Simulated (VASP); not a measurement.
Energy against volume of Al (fcc). Level of theory: PW91 GGA, VASP's PBE PAW potentials (set 64) (plane waves; VASP).

```tsv
V (Å³/atom)	E (eV/atom)
15.518	-3.66774
16.013	-3.68052
16.508	-3.68473
17.004	-3.68191
17.499	-3.67347
```

Q: Fit a third-order Birch-Murnaghan equation of state.

A: 
| Item | Result |
|---|---|
| volume per atom | 16.54 Å^3/atom |
| bulk modulus | 74.2 GPa |
| pressure derivative of the bulk modulus | 6.00 |
| lattice constant a | 4.045 Å |

Measured: bulk modulus 80.8 GPa at 0 K (computed value off by -8.2 %), as given by H. Levämäki et al., Physical Review B (2014), arXiv:1402.3671 [corrected for temperature and zero-point phonon effects]; a 4.018 Å at 0 K (computed value off by +0.7 %), as given by Daniel Mejia-Rodriguez et al., Physical Review B (2018), arXiv:1807.09216 [static lattice: zero-point anharmonic expansion removed].

The compound is Al in the fcc structure. It was relaxed first. All five volumes lie within 6 % of the relaxed one and were run on a single 15×15×15 k-mesh, with no test of a denser one. The pressure derivative is the least certain of the fitted values, since small mesh errors in a metal's energies shift it most; it looks high for Al.
